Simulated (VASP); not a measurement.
# YSe: single point with PBE

The system is YSe.

```
CELL_PARAMETERS angstrom
0.00000 2.85150 2.85150
2.85150 0.00000 2.85150
2.85150 2.85150 0.00000
ATOMIC_POSITIONS crystal
Y 0.50000 0.50000 0.50000
Se 0.00000 0.00000 0.00000
```

| Item | Value |
| --- | --- |
| Program | VASP 6.6.1 |
| Task | single point |
| Functional | PBE |
| Potentials or basis | VASP PAW PBE potentials, release 54 (Y_sv, Se) |
| Cutoff | 520 eV |
| k mesh | 8 × 8 × 8 |
| Occupations | gaussian, width 0.02 eV |
| Spin | no spin polarisation |

```json
{
 "Pressure": "3.1 GPa",
 "Band gap on the k mesh": "none (metal or under the smearing width)"
}
```

Levels at points of the mesh, in eV from the Fermi level:
| k point | band 7 | band 8 | band 9 | band 10 | band 11 | band 12 |
| --- | --- | --- | --- | --- | --- | --- |
| (0.00, 0.00, 0.00) | -2.98 | -2.98 | -0.19 | -0.19 | -0.19 | 0.60 |
| (0.50, 0.00, 0.00) | -4.88 | -4.88 | 1.79 | 2.36 | 2.36 | 2.45 |
| (0.50, 0.50, 0.00) | -3.86 | -3.86 | -2.15 | 1.72 | 2.61 | 3.26 |

It took 28 s on 1 thread of AMD EPYC 9R45 96-Core Processor (Zen 5), with other jobs on the host, peak memory 0.16 GiB.
